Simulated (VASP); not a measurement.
# ScF3 (Pm-3m) in VASP: notebook

One crystal, ScF3, is run at these levels: PBE; tasks: density of states, electric field gradients.

All numbers are computed with VASP 6.6.1; they aren't measurements. Logs are shortened: lines on timing, memory, paths and dates and some standing lists are left out, and cuts for length are marked.

## 1. The structure

Symmetry: Pm-3m, No. 221, cubic system. Conventional cell: a = 4.012 Å, b = 4.012 Å, c = 4.012 Å, α = 90.00°, β = 90.00°, γ = 90.00°. Around Sc (site symmetry m-3m) lie 6 F at 2.01 Å. Around F (site symmetry 4/mmm) lie 2 Sc at 2.01 Å.

## 2. Density of states, PBE

File POSCAR:

```
ScF3
1.0
    4.0124500000      0.0000000000      0.0000000000
    0.0000000000      4.0124500000      0.0000000000
    0.0000000000      0.0000000000      4.0124500000
Sc F
1 3
Direct
    0.0000000000      0.0000000000      0.0000000000
    0.5000000000      0.0000000000      0.0000000000
    0.0000000000      0.5000000000      0.0000000000
    0.0000000000      0.0000000000      0.5000000000
```

File INCAR.step1:

```
SYSTEM = ScF3
ALGO = Normal ; EDIFF = 1E-6
ENCUT = 520 ; GGA = PE
ISIF = 2 ; ISMEAR = -1
LASPH = .TRUE. ; LCHARG = .TRUE.
LMAXMIX = 4 ; LREAL = .FALSE.
LWAVE = .FALSE. ; NBANDS = 24
NELM = 100 ; PREC = Accurate
SIGMA = 0.01
```

File KPOINTS.step1:

```
k-points
0
G
  8 8 8
  0 0 0
```

File INCAR.step2:

```
SYSTEM = ScF3
ALGO = Normal ; EDIFF = 1E-6
ENCUT = 520 ; GGA = PE
ICHARG = 11 ; ISIF = 2
ISMEAR = -5 ; LASPH = .TRUE.
LCHARG = .FALSE. ; LMAXMIX = 4
LORBIT = 11 ; LREAL = .FALSE.
LWAVE = .FALSE. ; NEDOS = 2001
NELM = 100 ; PREC = Accurate
SIGMA = 0.01
```

File KPOINTS.step2:

```
k-points
0
G
  12 12 12
  0 0 0
```

Potentials or basis: VASP PAW PBE potentials, release 64 (Sc_sv, F).

Launch:

```sh
$ cat potpaw_PBE.64/Sc_sv/POTCAR potpaw_PBE.64/F/POTCAR > POTCAR
$ cp INCAR.step1 INCAR
$ cp KPOINTS.step1 KPOINTS
$ mpirun -np 1 vasp_std > vasp.out
$ cp INCAR.step2 INCAR
$ cp KPOINTS.step2 KPOINTS
$ mpirun -np 1 vasp_std > vasp.out
```

OUTCAR:

```text
SYSTEM = ScF3
   EDIFF = 1E-6
   ENCUT = 520
   GGA = PE
   ICHARG = 11
   ISIF = 2
   ISMEAR = -5
   LASPH = .TRUE.
   LORBIT = 11
   LREAL = .FALSE.
   NELM = 100
   PREC = Accurate

 ion  position               nearest neighbor table
   1  0.000  0.000  0.000-   2 2.01   3 2.01   4 2.01   4 2.01   3 2.01   2 2.01
   2  0.500  0.000  0.000-   1 2.01   1 2.01
   3  0.000  0.500  0.000-   1 2.01   1 2.01
   4  0.000  0.000  0.500-   1 2.01   1 2.01

  LATTYP: Found a simple cubic cell.
 ALAT       =     4.0124500000

  Lattice vectors:

 A1 = (   4.0124500000,   0.0000000000,   0.0000000000)
 A2 = (   0.0000000000,   4.0124500000,   0.0000000000)
 A3 = (   0.0000000000,   0.0000000000,   4.0124500000)

Analysis of symmetry for initial positions (statically):
=====================================================================
 Subroutine PRICEL returns:
 Original cell was already a primitive cell.

 Routine SETGRP: Setting up the symmetry group for a
 simple cubic supercell.

 Subroutine GETGRP returns: Found 48 space group operations
 (whereof 48 operations were pure point group operations)
 out of a pool of 48 trial point group operations.

The static configuration has the point symmetry O_h .

Analysis of symmetry for dynamics (positions and initial velocities):
=====================================================================
 Subroutine PRICEL returns:
 Original cell was already a primitive cell.

 Routine SETGRP: Setting up the symmetry group for a
 simple cubic supercell.

 Subroutine GETGRP returns: Found 48 space group operations
 (whereof 48 operations were pure point group operations)
 out of a pool of 48 trial point group operations.

The dynamic configuration has the point symmetry O_h .

 Subroutine INISYM returns: Found 48 space group operations
 (whereof 48 operations are pure point group operations),
 and found     1 'primitive' translations

----------------------------------------------------------------------------------------

                                     Primitive cell

  volume of cell :      64.5995

  direct lattice vectors                    reciprocal lattice vectors
     4.012450000  0.000000000  0.000000000     0.249224289  0.000000000  0.000000000
     0.000000000  4.012450000  0.000000000     0.000000000  0.249224289  0.000000000
     0.000000000  0.000000000  4.012450000     0.000000000  0.000000000  0.249224289

  length of vectors
     4.012450000  4.012450000  4.012450000     0.249224289  0.249224289  0.249224289

  position of ions in fractional coordinates (direct lattice)
     0.000000000  0.000000000  0.000000000
     0.500000000  0.000000000  0.000000000
     0.000000000  0.500000000  0.000000000
     0.000000000  0.000000000  0.500000000

  ion indices of the primitive-cell ions
   primitive index   ion index
                 1           1
                 2           2
                 3           3
                 4           4

----------------------------------------------------------------------------------------

 KPOINTS: k-points

Automatic generation of k-mesh.
 Grid dimensions read from file:
 generate k-points for:   12   12   12

 Generating k-lattice:

  Cartesian coordinates                     Fractional coordinates (reciprocal lattice)
     0.020768691  0.000000000  0.000000000     0.083333333  0.000000000  0.000000000
     0.000000000  0.020768691  0.000000000     0.000000000  0.083333333  0.000000000
     0.000000000  0.000000000  0.020768691     0.000000000  0.000000000  0.083333333

  Length of vectors
     0.020768691  0.020768691  0.020768691

  Shift w.r.t. Gamma in fractional coordinates (k-lattice)
     0.000000000  0.000000000  0.000000000

 TETIRR: Found    854 inequivalent tetrahedra from    10368

 Subroutine IBZKPT returns following result:
 ===========================================

 Found     84 irreducible k-points:

 Following reciprocal coordinates:
            Coordinates               Weight
  0.000000  0.000000  0.000000      1.000000
  0.083333  0.000000  0.000000      6.000000
  0.166667  0.000000  0.000000      6.000000
  0.250000  0.000000  0.000000      6.000000
  0.333333  0.000000  0.000000      6.000000
  0.416667  0.000000  0.000000      6.000000
[... 16 lines left out ...]
  0.333333  0.333333  0.000000     12.000000
  0.416667  0.333333  0.000000     24.000000
 [... further k-points ...]
   k-points           NKPTS =     84   k-points in BZ     NKDIM =     84   number of bands    NBANDS=     20
   number of dos      NEDOS =   2001   number of ions     NIONS =      4
   total plane-waves  NPLWV =  27000
   dimension x,y,z NGX =    30 NGY =   30 NGZ =   30
   dimension x,y,z NGXF=    60 NGYF=   60 NGZF=   60
   ions per type =               1   3
   NGX,Y,Z   is equivalent  to a cutoff of  12.43, 12.43, 12.43 a.u.
   NGXF,Y,Z  is equivalent  to a cutoff of  24.86, 24.86, 24.86 a.u.
 SYSTEM =  ScF3
   PREC   = accura    normal or accurate (medium, high low for compatibility)
   ISTART =      0    job   : 0-new  1-cont  2-samecut
   ICHARG =     11    charge: 1-file 2-atom 10-const
   ISPIN  =      1    spin polarized calculation?
   LNONCOLLINEAR =      F non collinear calculations
   LSORBIT =      F    spin-orbit coupling
   LASPH  =      T    aspherical Exc in radial PAW
   ENCUT  =  520.0 eV  38.22 Ry    6.18 a.u.   7.46  7.46  7.46*2*pi/ulx,y,z
   NELM   =    100;   NELMIN=  2; NELMDL=  0     # of ELM steps
   EDIFF  = 0.1E-05   stopping-criterion for ELM
   LREAL  =      F    real-space projection
   EDIFFG = 0.1E-04   stopping-criterion for IOM
   NSW    =      0    number of steps for IOM
   IBRION =     -1    ionic relax: 0-MD 1-quasi-New 2-CG
   NFREE  =      0    steps in history (QN), initial steepest desc. (CG)
   ISIF   =      2    stress and relaxation
   ISYM   =      2    0-nonsym 1-usesym 2-fastsym
   POTIM  = 0.5000    time-step for ionic-motion
   TEBEG  =    0.0;   TEEND  =   0.0 temperature during run
   PSTRESS=    0.0 pullay stress
   NELECT =      32.0000    total number of electrons
   NUPDOWN=      -1.0000    fix difference up-down
   EMIN   =  10.00;   EMAX   =-10.00  energy-range for DOS
   EFERMI =   0.00;   METHOD = LEGACY
   ISMEAR =    -5;   SIGMA  =   0.01  broadening in eV -4-tet -1-fermi 0-gaus
   EFERMI_NEDOS =   21; number of points for ismear=-14 and -15
   IALGO  =     38    algorithm
   IMIX   =      4    mixing-type and parameters
     AMIX     =   0.40;   BMIX     =  1.00
     AMIX_MAG =   1.60;   BMIX_MAG =  1.00
  volume/ion in A,a.u.               =      16.15       108.98
  Fermi-wavevector in a.u.,A,eV,Ry     =   1.295334  2.447827 22.829091  1.677891
  Thomas-Fermi vector in A             =   2.426861
   LORBIT       =     11    0 simple, 1 ext, 2 COOP (PROOUT), +10 PAW based schemes
   GGA     = PE    functional components
   LHFCALC =     F    Hartree Fock is set to
   AEXX    =    0.0000 exact exchange contribution
   IVDW    =     0    specifies the selected vdW correction
   LEPSILON=     F    determine dielectric tensor
   LRPA    =     F    only Hartree local field effects (RPA)
 non-spin polarized calculation
 Fermi weights with tetrahedron method with Bloechl corrections
  energy-cutoff  :      520.00
  volume of cell :       64.60
 maximum number of plane-waves:      1765
 NGX is ok and might be reduce to    30

 number of electron      31.9999964 magnetization

 Free energy of the ion-electron system (eV)
  ---------------------------------------------------
  ext. energy  EPLUGINS =         0.00000000
  ---------------------------------------------------
  free energy    TOTEN  =       -27.50813433 eV

  energy without entropy =      -27.50813433  energy(sigma->0) =      -27.50813433

 E-fermi :  -3.4930     XC(G=0):  -8.2009

 val. band max:       -3.4997928919   @ k =   0.5000   0.5000   0.5000
 cond. band min:       2.8211015131   @ k =   0.0000   0.0000   0.0000
 fundamental gap:      6.3208944050
 Fermi energy:        -3.4929577789

 k-point     1 :       0.0000    0.0000    0.0000
  band No.  band energies     occupation
      1     -49.4428      2.00000
      2     -28.1104      2.00000
      3     -28.1104      2.00000
      4     -28.1104      2.00000
      5     -23.5623      2.00000
      6     -23.2978      2.00000
[... 12 lines left out ...]
     19       2.8211      0.00000
     20       4.4007      0.00000

 k-point     2 :       0.0833    0.0000    0.0000
  band No.  band energies     occupation
      1     -49.4424      2.00000
      2     -28.1431      2.00000
      3     -28.1101      2.00000
      4     -28.1101      2.00000
      5     -23.5414      2.00000
      6     -23.2975      2.00000
[... 12 lines left out ...]
     19       2.8802      0.00000
     20       4.4710      0.00000

 k-point     3 :       0.1667    0.0000    0.0000
  band No.  band energies     occupation
      1     -49.4415      2.00000
      2     -28.2291      2.00000
      3     -28.1093      2.00000
      4     -28.1093      2.00000
      5     -23.5071      2.00000
      6     -23.2961      2.00000
[... 12 lines left out ...]
     19       3.0410      0.00000
     20       4.4640      0.00000

 k-point     4 :       0.2500    0.0000    0.0000
  band No.  band energies     occupation
      1     -49.4404      2.00000
      2     -28.3395      2.00000
      3     -28.1083      2.00000
      4     -28.1083      2.00000
      5     -23.4862      2.00000
      6     -23.2950      2.00000
[... 12 lines left out ...]
     19       3.2595      0.00000
     20       4.4707      0.00000

 k-point     5 :       0.3333    0.0000    0.0000
  band No.  band energies     occupation
      1     -49.4391      2.00000
      2     -28.4429      2.00000
      3     -28.1072      2.00000
      4     -28.1072      2.00000
      5     -23.4753      2.00000
      6     -23.2934      2.00000
[... 12 lines left out ...]
     19       3.4776      0.00000
     20       4.4772      0.00000

 k-point     6 :       0.4167    0.0000    0.0000
  band No.  band energies     occupation
      1     -49.4383      2.00000
      2     -28.5149      2.00000
      3     -28.1064      2.00000
      4     -28.1064      2.00000
      5     -23.4701      2.00000
      6     -23.2925      2.00000
[... 12 lines left out ...]
     19       3.6374      0.00000
     20       4.4818      0.00000

 k-point     7 :       0.5000    0.0000    0.0000
  band No.  band energies     occupation
      1     -49.4379      2.00000
      2     -28.5405      2.00000
      3     -28.1061      2.00000
      4     -28.1061      2.00000
      5     -23.4682      2.00000
      6     -23.2927      2.00000
[... 12 lines left out ...]
     19       3.6959      0.00000
     20       4.4835      0.00000
[... 277 lines left out ...]
 k-point    20 :       0.3333    0.2500    0.0000
  band No.  band energies     occupation
      1     -49.4367      2.00000
      2     -28.4404      2.00000
      3     -28.3358      2.00000
      4     -28.1051      2.00000
      5     -23.3912      2.00000
      6     -22.9303      2.00000
[... 12 lines left out ...]
     19       3.8207      0.00000
     20       4.9061      0.00000

 k-point    21 :       0.4167    0.2500    0.0000
  band No.  band energies     occupation
      1     -49.4359      2.00000
      2     -28.5122      2.00000
      3     -28.3349      2.00000
      4     -28.1043      2.00000
      5     -23.3873      2.00000
      6     -22.9267      2.00000
[... 12 lines left out ...]
     19       3.9636      0.00000
     20       4.9421      0.00000

 k-point    22 :       0.5000    0.2500    0.0000
  band No.  band energies     occupation
      1     -49.4355      2.00000
      2     -28.5378      2.00000
      3     -28.3346      2.00000
      4     -28.1040      2.00000
      5     -23.3861      2.00000
      6     -22.9258      2.00000
[... 12 lines left out ...]
     19       4.0164      0.00000
     20       4.9531      0.00000

 k-point    23 :       0.3333    0.3333    0.0000
  band No.  band energies     occupation
      1     -49.4355      2.00000
      2     -28.4401      2.00000
      3     -28.4381      2.00000
      4     -28.1040      2.00000
      5     -23.3838      2.00000
      6     -22.7358      2.00000
[... 12 lines left out ...]
     19       4.0000      0.00000
     20       5.0012      0.00000

 k-point    24 :       0.4167    0.3333    0.0000
  band No.  band energies     occupation
      1     -49.4347      2.00000
      2     -28.5109      2.00000
      3     -28.4381      2.00000
      4     -28.1033      2.00000
      5     -23.3802      2.00000
      6     -22.7158      2.00000
[... 12 lines left out ...]
     19       4.1341      0.00000
     20       5.0519      0.00000

 [... further k-points ...]

------------------------ aborting loop because EDIFF is reached ----------------------------------------

  FORCE on cell =-STRESS in cart. coord.  units (eV):
  Direction    XX          YY          ZZ          XY          YZ          ZX
  --------------------------------------------------------------------------------------
  -------------------------------------------------------------------------------------
  Total        1.6977396      1.6977396      1.6977396      0.0000000      0.0000000      0.0000000
  in kB       42.1068510     42.1068510     42.1068510      0.0000000      0.0000000      0.0000000
  external PRESSURE =      42.1068510 kB  Pullay stress =       0.0000000 kB

 VOLUME and BASIS-vectors are now :
 -----------------------------------------------------------------------------
  energy-cutoff  :      520.00
  volume of cell :       64.60
      direct lattice vectors                 reciprocal lattice vectors
     4.012450000  0.000000000  0.000000000     0.249224289  0.000000000  0.000000000
     0.000000000  4.012450000  0.000000000     0.000000000  0.249224289  0.000000000
     0.000000000  0.000000000  4.012450000     0.000000000  0.000000000  0.249224289

 POSITION                                       TOTAL-FORCE (eV/Angst)
 -----------------------------------------------------------------------------------
      0.00000      0.00000      0.00000         0.000000      0.000000      0.000000
      2.00623      0.00000      0.00000         0.000000      0.000000      0.000000
      0.00000      2.00623      0.00000         0.000000      0.000000      0.000000
      0.00000      0.00000      2.00623         0.000000      0.000000      0.000000
 -----------------------------------------------------------------------------------
    total drift:                                0.000000      0.000000      0.000000

  FREE ENERGIE OF THE ION-ELECTRON SYSTEM (eV)
  ---------------------------------------------------
  free  energy   TOTEN  =       -27.5081343336 eV

  energy  without entropy=      -27.5081343336  energy(sigma->0) =      -27.50813433

 total charge

# of ion       s       p       d       tot
------------------------------------------
    1        2.196   6.265   0.960   9.421
    2        1.738   4.396   0.000   6.134
    3        1.738   4.396   0.000   6.134
    4        1.738   4.396   0.000   6.134
--------------------------------------------------
tot          7.409  19.453   0.960  27.823
```

Wall time 94 s (1 thread of Intel Xeon Platinum 8488C (Sapphire Rapids), shared host); peak memory 0.22 GiB.

What came out:

| Property | Result |
| --- | --- |
| Valence electrons inside the program's atomic spheres | Sc 9.42; F 6.13 |

States per cell in windows of 0.5 eV (zero at the valence-band top; states under -8 eV left out):
```tsv
from (eV)	total	Sc1_d	F2_p	F3_p	F4_p	Sc1_p	Sc1_s
-8.0	0.00	0.00	0.00	0.00	0.00	0.00	0.00
-7.5	0.00	0.00	0.00	0.00	0.00	0.00	0.00
-7.0	0.00	0.00	0.00	0.00	0.00	0.00	0.00
-6.5	0.00	0.00	0.00	0.00	0.00	0.00	0.00
-6.0	0.00	0.00	0.00	0.00	0.00	0.00	0.00
-5.5	0.00	0.00	0.00	0.00	0.00	0.00	0.00
-5.0	0.00	0.00	0.00	0.00	0.00	0.00	0.00
-4.5	0.00	0.00	0.00	0.00	0.00	0.00	0.00
-4.0	0.00	0.00	0.00	0.00	0.00	0.00	0.00
-3.5	0.32	0.04	0.07	0.07	0.07	0.00	0.02
-3.0	2.15	0.33	0.49	0.49	0.49	0.03	0.10
-2.5	2.14	0.20	0.48	0.48	0.48	0.07	0.03
-2.0	3.76	0.17	0.87	0.87	0.87	0.17	0.01
-1.5	2.50	0.10	0.60	0.60	0.60	0.03	0.01
-1.0	4.36	0.05	1.13	1.13	1.13	0.02	0.00
-0.5	3.11	0.01	0.84	0.84	0.84	0.00	0.00
0.0	0.00	0.00	0.00	0.00	0.00	0.00	0.00
0.5	0.00	0.00	0.00	0.00	0.00	0.00	0.00
1.0	0.00	0.00	0.00	0.00	0.00	0.00	0.00
1.5	0.00	0.00	0.00	0.00	0.00	0.00	0.00
2.0	0.00	0.00	0.00	0.00	0.00	0.00	0.00
2.5	0.00	0.00	0.00	0.00	0.00	0.00	0.00
3.0	0.00	0.00	0.00	0.00	0.00	0.00	0.00
3.5	0.00	0.00	0.00	0.00	0.00	0.00	0.00
4.0	0.00	0.00	0.00	0.00	0.00	0.00	0.00
4.5	0.00	0.00	0.00	0.00	0.00	0.00	0.00
5.0	0.00	0.00	0.00	0.00	0.00	0.00	0.00
5.5	0.00	0.00	0.00	0.00	0.00	0.00	0.00
6.0	0.33	0.29	0.00	0.00	0.00	0.00	0.00
6.5	1.60	1.36	0.02	0.02	0.02	0.00	0.00
7.0	2.89	2.40	0.08	0.08	0.08	0.00	0.00
7.5	1.20	0.98	0.04	0.04	0.04	0.00	0.00
```

(Part 1 of 2 ends here.)
